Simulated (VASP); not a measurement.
# YPt3 (Pm-3m) in VASP: further runs, part 2 of 3

VASP 6.6.1. The steps go on from the part before.

## Step 3: Single point, r2SCAN (15.63 Å³/atom)

This run uses another cell than the first one, of 15.63 Å³/atom.

The input, POSCAR:

```
YPt3
1.0
    3.9691598666      0.0000000000      0.0000000000
    0.0000000000      3.9691598666      0.0000000000
    0.0000000000      0.0000000000      3.9691598666
Y Pt
1 3
Direct
    0.0000000000      0.0000000000      0.0000000000
    0.0000000000      0.5000000000      0.5000000000
    0.5000000000      0.0000000000      0.5000000000
    0.5000000000      0.5000000000      0.0000000000
```

The input, INCAR.step1:

```
ALGO = Normal ; EDIFF = 1E-4
ENCUT = 520 ; GGA = PE
ISMEAR = 0 ; LASPH = T
LCHARG = F ; LREAL = F
LWAVE = T ; NBANDS = 28
NELM = 100 ; PREC = Accurate
SIGMA = 0.1
```

The input, INCAR.step2:

```
ALGO = Normal ; EDIFF = 1E-7
ENCUT = 520 ; ISIF = 2
ISMEAR = 0 ; ISTART = 1
LASPH = T ; LCHARG = F
LMIXTAU = T ; LREAL = F
LWAVE = F ; METAGGA = R2SCAN
NBANDS = 28 ; NELM = 100
PREC = Accurate ; SIGMA = 0.1
```

The input, KPOINTS:

```
k-points
0
Gamma
  10 10 10
```

Potentials or basis: VASP PAW PBE potentials, release 64 (Y_sv, Pt).

Started as:

```bash
$ cat potpaw_PBE.64/Y_sv/POTCAR potpaw_PBE.64/Pt/POTCAR > POTCAR
$ cp INCAR.step1 INCAR
$ mpirun -np 1 vasp_std > vasp.out
$ cp INCAR.step2 INCAR
$ mpirun -np 1 vasp_std > vasp.out
```

It took 7.9 min on 1 thread of Oxide Virtual Turin-like, shared host; peak memory 0.21 GiB.

It converged, with:

| Quantity | Value |
| --- | --- |
| Free energy | -178.6598 eV |
| Pressure | 22.7 GPa |
| Band gap on the k mesh | zero (an odd number of electrons rules out a gap without spin polarisation) |

Levels at points of the mesh, in eV from the Fermi level:
| k point | band 17 | band 18 | band 19 | band 20 | band 21 | band 22 | band 23 | band 24 |
| --- | --- | --- | --- | --- | --- | --- | --- | --- |
| (0.00, 0.00, 0.00) | -0.13 | 0.49 | 0.49 | 0.49 | 3.09 | 3.09 | 3.09 | 4.64 |
| (0.50, 0.00, 0.00) | -2.30 | -2.15 | -2.15 | -0.98 | 0.49 | 2.46 | 2.46 | 3.88 |
| (0.50, 0.50, 0.00) | -2.59 | -2.59 | -2.01 | -1.73 | -1.20 | 2.19 | 2.19 | 3.59 |
| (0.50, 0.50, 0.50) | -0.39 | -0.01 | -0.01 | -0.01 | 1.51 | 1.51 | 1.51 | 3.18 |

Caveat: the cell stands under pressure; the PAW data sets were made with another functional, which shifts forces and pressure a little; spin-orbit coupling is left out, which moves the levels of the heavy elements.

## Step 4: Single point, r2SCAN (16.15 Å³/atom)

This run uses another cell than the first one, of 16.15 Å³/atom.

The input, POSCAR:

```
YPt3
1.0
    4.0123062889      0.0000000000      0.0000000000
    0.0000000000      4.0123062889      0.0000000000
    0.0000000000      0.0000000000      4.0123062889
Y Pt
1 3
Direct
    0.0000000000      0.0000000000      0.0000000000
    0.0000000000      0.5000000000      0.5000000000
    0.5000000000      0.0000000000      0.5000000000
    0.5000000000      0.5000000000      0.0000000000
```

The input, INCAR.step1:

```
SYSTEM = YPt3
ALGO = Normal
EDIFF = 1E-4
ENCUT = 520
GGA = PE
ISMEAR = 0
LASPH = .True.
LCHARG = .False.
LREAL = .False.
LWAVE = .True.
NBANDS = 28
NELM = 100
PREC = Accurate
SIGMA = 0.1
```

The input, INCAR.step2:

```
SYSTEM = YPt3
ALGO = Normal
EDIFF = 1E-6
ENCUT = 520
ISIF = 2
ISMEAR = 0
ISTART = 1
LASPH = .True.
LCHARG = .False.
LMIXTAU = .True.
LREAL = .False.
LWAVE = .False.
METAGGA = R2SCAN
NBANDS = 28
NELM = 100
PREC = Accurate
SIGMA = 0.1
```

The input, KPOINTS:

```
k-points
0
Gamma
  10 10 10
  0 0 0
```

Potentials or basis: VASP PAW PBE potentials, release 64 (Y_sv, Pt).

Started as:

```bash
$ cat potpaw_PBE.64/Y_sv/POTCAR potpaw_PBE.64/Pt/POTCAR > POTCAR
$ cp INCAR.step1 INCAR
$ mpirun -np 1 vasp_std > vasp.out
$ cp INCAR.step2 INCAR
$ mpirun -np 1 vasp_std > vasp.out
```

OUTCAR:

```text
SYSTEM = YPt3
   EDIFF = 1E-6
   ENCUT = 520
   ISIF = 2
   ISMEAR = 0
   ISTART = 1
   LASPH = .True.
   LREAL = .False.
   METAGGA = R2SCAN
   NELM = 100
   PREC = Accurate

 ion  position               nearest neighbor table
   1  0.000  0.000  0.000-   2 2.84   3 2.84   4 2.84   2 2.84   3 2.84   2 2.84   4 2.84   2 2.84
                             3 2.84   4 2.84   3 2.84   4 2.84
   2  0.000  0.500  0.500-   1 2.84   3 2.84   4 2.84   1 2.84   4 2.84   1 2.84   3 2.84   1 2.84
                             3 2.84   4 2.84   4 2.84   3 2.84
   3  0.500  0.000  0.500-   1 2.84   2 2.84   4 2.84   1 2.84   4 2.84   2 2.84   4 2.84   4 2.84
                             1 2.84   2 2.84   1 2.84   2 2.84
   4  0.500  0.500  0.000-   1 2.84   2 2.84   3 2.84   2 2.84   3 2.84   1 2.84   3 2.84   3 2.84
                             1 2.84   2 2.84   2 2.84   1 2.84

  LATTYP: Found a simple cubic cell.
 ALAT       =     4.0123062889

  Lattice vectors:

 A1 = (   4.0123062889,   0.0000000000,   0.0000000000)
 A2 = (   0.0000000000,   4.0123062889,   0.0000000000)
 A3 = (   0.0000000000,   0.0000000000,   4.0123062889)

Analysis of symmetry for initial positions (statically):
=====================================================================
 Subroutine PRICEL returns:
 Original cell was already a primitive cell.

 Routine SETGRP: Setting up the symmetry group for a
 simple cubic supercell.

 Subroutine GETGRP returns: Found 48 space group operations
 (whereof 48 operations were pure point group operations)
 out of a pool of 48 trial point group operations.

The static configuration has the point symmetry O_h .

Analysis of symmetry for dynamics (positions and initial velocities):
=====================================================================
 Subroutine PRICEL returns:
 Original cell was already a primitive cell.

 Routine SETGRP: Setting up the symmetry group for a
 simple cubic supercell.

 Subroutine GETGRP returns: Found 48 space group operations
 (whereof 48 operations were pure point group operations)
 out of a pool of 48 trial point group operations.

The dynamic configuration has the point symmetry O_h .

 Subroutine INISYM returns: Found 48 space group operations
 (whereof 48 operations are pure point group operations),
 and found     1 'primitive' translations

----------------------------------------------------------------------------------------

                                     Primitive cell

  volume of cell :      64.5925

  direct lattice vectors                    reciprocal lattice vectors
     4.012306289  0.000000000  0.000000000     0.249233216  0.000000000  0.000000000
     0.000000000  4.012306289  0.000000000     0.000000000  0.249233216  0.000000000
     0.000000000  0.000000000  4.012306289     0.000000000  0.000000000  0.249233216

  length of vectors
     4.012306289  4.012306289  4.012306289     0.249233216  0.249233216  0.249233216

  position of ions in fractional coordinates (direct lattice)
     0.000000000  0.000000000  0.000000000
     0.000000000  0.500000000  0.500000000
     0.500000000  0.000000000  0.500000000
     0.500000000  0.500000000  0.000000000

[... 30 lines left out ...]

 Found     56 irreducible k-points:

 Following reciprocal coordinates:
            Coordinates               Weight
  0.000000  0.000000  0.000000      1.000000
  0.100000  0.000000  0.000000      6.000000
  0.200000  0.000000  0.000000      6.000000
  0.300000  0.000000  0.000000      6.000000
  0.400000  0.000000  0.000000      6.000000
  0.500000  0.000000  0.000000      3.000000
[... 16 lines left out ...]
  0.200000  0.100000  0.100000     24.000000
  0.300000  0.100000  0.100000     24.000000
 [... further k-points ...]
   k-points           NKPTS =     56   k-points in BZ     NKDIM =     56   number of bands    NBANDS=     28
   number of dos      NEDOS =    301   number of ions     NIONS =      4
   total plane-waves  NPLWV =  27000
   dimension x,y,z NGX =    30 NGY =   30 NGZ =   30
   dimension x,y,z NGXF=    60 NGYF=   60 NGZF=   60
   ions per type =               1   3
   NGX,Y,Z   is equivalent  to a cutoff of  12.43, 12.43, 12.43 a.u.
   NGXF,Y,Z  is equivalent  to a cutoff of  24.86, 24.86, 24.86 a.u.
 SYSTEM =  YPt3
   PREC   = accura    normal or accurate (medium, high low for compatibility)
   ISTART =      1    job   : 0-new  1-cont  2-samecut
   ICHARG =      0    charge: 1-file 2-atom 10-const
   ISPIN  =      1    spin polarized calculation?
   LNONCOLLINEAR =      F non collinear calculations
   LSORBIT =      F    spin-orbit coupling
   LASPH  =      T    aspherical Exc in radial PAW
   ENCUT  =  520.0 eV  38.22 Ry    6.18 a.u.   7.46  7.46  7.46*2*pi/ulx,y,z
   NELM   =    100;   NELMIN=  2; NELMDL=  0     # of ELM steps
   EDIFF  = 0.1E-05   stopping-criterion for ELM
   LREAL  =      F    real-space projection
   EDIFFG = 0.1E-04   stopping-criterion for IOM
   NSW    =      0    number of steps for IOM
   IBRION =     -1    ionic relax: 0-MD 1-quasi-New 2-CG
   NFREE  =      0    steps in history (QN), initial steepest desc. (CG)
   ISIF   =      2    stress and relaxation
   ISYM   =      2    0-nonsym 1-usesym 2-fastsym
   POTIM  = 0.5000    time-step for ionic-motion
   TEBEG  =    0.0;   TEEND  =   0.0 temperature during run
   PSTRESS=    0.0 pullay stress
   NELECT =      41.0000    total number of electrons
   NUPDOWN=      -1.0000    fix difference up-down
   EMIN   =  10.00;   EMAX   =-10.00  energy-range for DOS
   EFERMI =   0.00;   METHOD = LEGACY
   ISMEAR =     0;   SIGMA  =   0.10  broadening in eV -4-tet -1-fermi 0-gaus
   EFERMI_NEDOS =   21; number of points for ismear=-14 and -15
   IALGO  =     38    algorithm
   IMIX   =      4    mixing-type and parameters
     AMIX     =   0.40;   BMIX     =  1.00
     AMIX_MAG =   1.60;   BMIX_MAG =  1.00
  volume/ion in A,a.u.               =      16.15       108.97
  Fermi-wavevector in a.u.,A,eV,Ry     =   1.406939  2.658730 26.932437  1.979478
  Thomas-Fermi vector in A             =   2.529249
   LORBIT       =      0    0 simple, 1 ext, 2 COOP (PROOUT), +10 PAW based schemes
   METAGGA = R2SCAN    functional components
   LHFCALC =     F    Hartree Fock is set to
   AEXX    =    0.0000 exact exchange contribution
   IVDW    =     0    specifies the selected vdW correction
   LEPSILON=     F    determine dielectric tensor
   LRPA    =     F    only Hartree local field effects (RPA)
 non-spin polarized calculation
 Gauss-broadening in eV      SIGMA  =   0.10
  energy-cutoff  :      520.00
  volume of cell :       64.59
 maximum number of plane-waves:      1771
 NGX is ok and might be reduce to    30
   NGX = 15   NGY = 15   NGZ = 15

 number of electron      41.0000007 magnetization

 Free energy of the ion-electron system (eV)
  ---------------------------------------------------
  ext. energy  EPLUGINS =         0.00000000
  ---------------------------------------------------
  free energy    TOTEN  =      -178.89456532 eV

  energy without entropy =     -178.88155297  energy(sigma->0) =     -178.88805914

 E-fermi :   9.2561     XC(G=0): -13.9852

 val. band max:        9.2560012264   @ k =   0.4000   0.4000   0.4000
 cond. band min:       9.2681543260   @ k =   0.5000   0.1000   0.1000
 fundamental gap:      0.0121530996
 Fermi energy:         9.2560841898

 k-point     1 :       0.0000    0.0000    0.0000
  band No.  band energies     occupation
      1     -33.5197      2.00000
      2     -12.9890      2.00000
      3     -12.9890      2.00000
      4     -12.9890      2.00000
      5       0.2362      2.00000
      6       2.8464      2.00000
[... 733 lines left out ...]
     27      16.9122      0.00000
     28      17.5772      0.00000

 [... further k-points ...]

------------------------ aborting loop because EDIFF is reached ----------------------------------------

  FORCE on cell =-STRESS in cart. coord.  units (eV):
  Direction    XX          YY          ZZ          XY          YZ          ZX
  --------------------------------------------------------------------------------------
  -------------------------------------------------------------------------------------
  Total        5.5936433      5.5936433      5.5936433     -0.0000000     -0.0000000      0.0000000
  in kB      138.7468436    138.7468436    138.7468436     -0.0000000     -0.0000000      0.0000000
  external PRESSURE =     138.7468436 kB  Pullay stress =       0.0000000 kB

 VOLUME and BASIS-vectors are now :
 -----------------------------------------------------------------------------
  energy-cutoff  :      520.00
  volume of cell :       64.59
      direct lattice vectors                 reciprocal lattice vectors
     4.012306289  0.000000000  0.000000000     0.249233216  0.000000000  0.000000000
     0.000000000  4.012306289  0.000000000     0.000000000  0.249233216  0.000000000
     0.000000000  0.000000000  4.012306289     0.000000000  0.000000000  0.249233216

 POSITION                                       TOTAL-FORCE (eV/Angst)
 -----------------------------------------------------------------------------------
      0.00000      0.00000      0.00000         0.000000      0.000000      0.000000
      0.00000      2.00615      2.00615         0.000000      0.000000      0.000000
      2.00615      0.00000      2.00615         0.000000      0.000000      0.000000
      2.00615      2.00615      0.00000         0.000000      0.000000      0.000000
 -----------------------------------------------------------------------------------
    total drift:                                0.000000      0.000000     -0.000000

  FREE ENERGIE OF THE ION-ELECTRON SYSTEM (eV)
  ---------------------------------------------------
  free  energy   TOTEN  =      -178.8945653154 eV

  energy  without entropy=     -178.8815529666  energy(sigma->0) =     -178.88805914
```

Wall time 5.9 min (1 thread of Oxide Virtual Turin-like, shared host); peak memory 0.22 GiB.

Results:

| Item | Value |
| --- | --- |
| Free energy | -178.8946 eV |
| Pressure | 13.9 GPa |
| Band gap on the k mesh | zero (an odd number of electrons rules out a gap without spin polarisation) |

Caveat: the cell stands under pressure; the PAW data sets were made with another functional, which shifts forces and pressure a little; spin-orbit coupling is left out, which moves the levels of the heavy elements.

[end of part 2 of 3]

The gap in the log of VASP goes by the Fermi energy; the results here count the filled bands.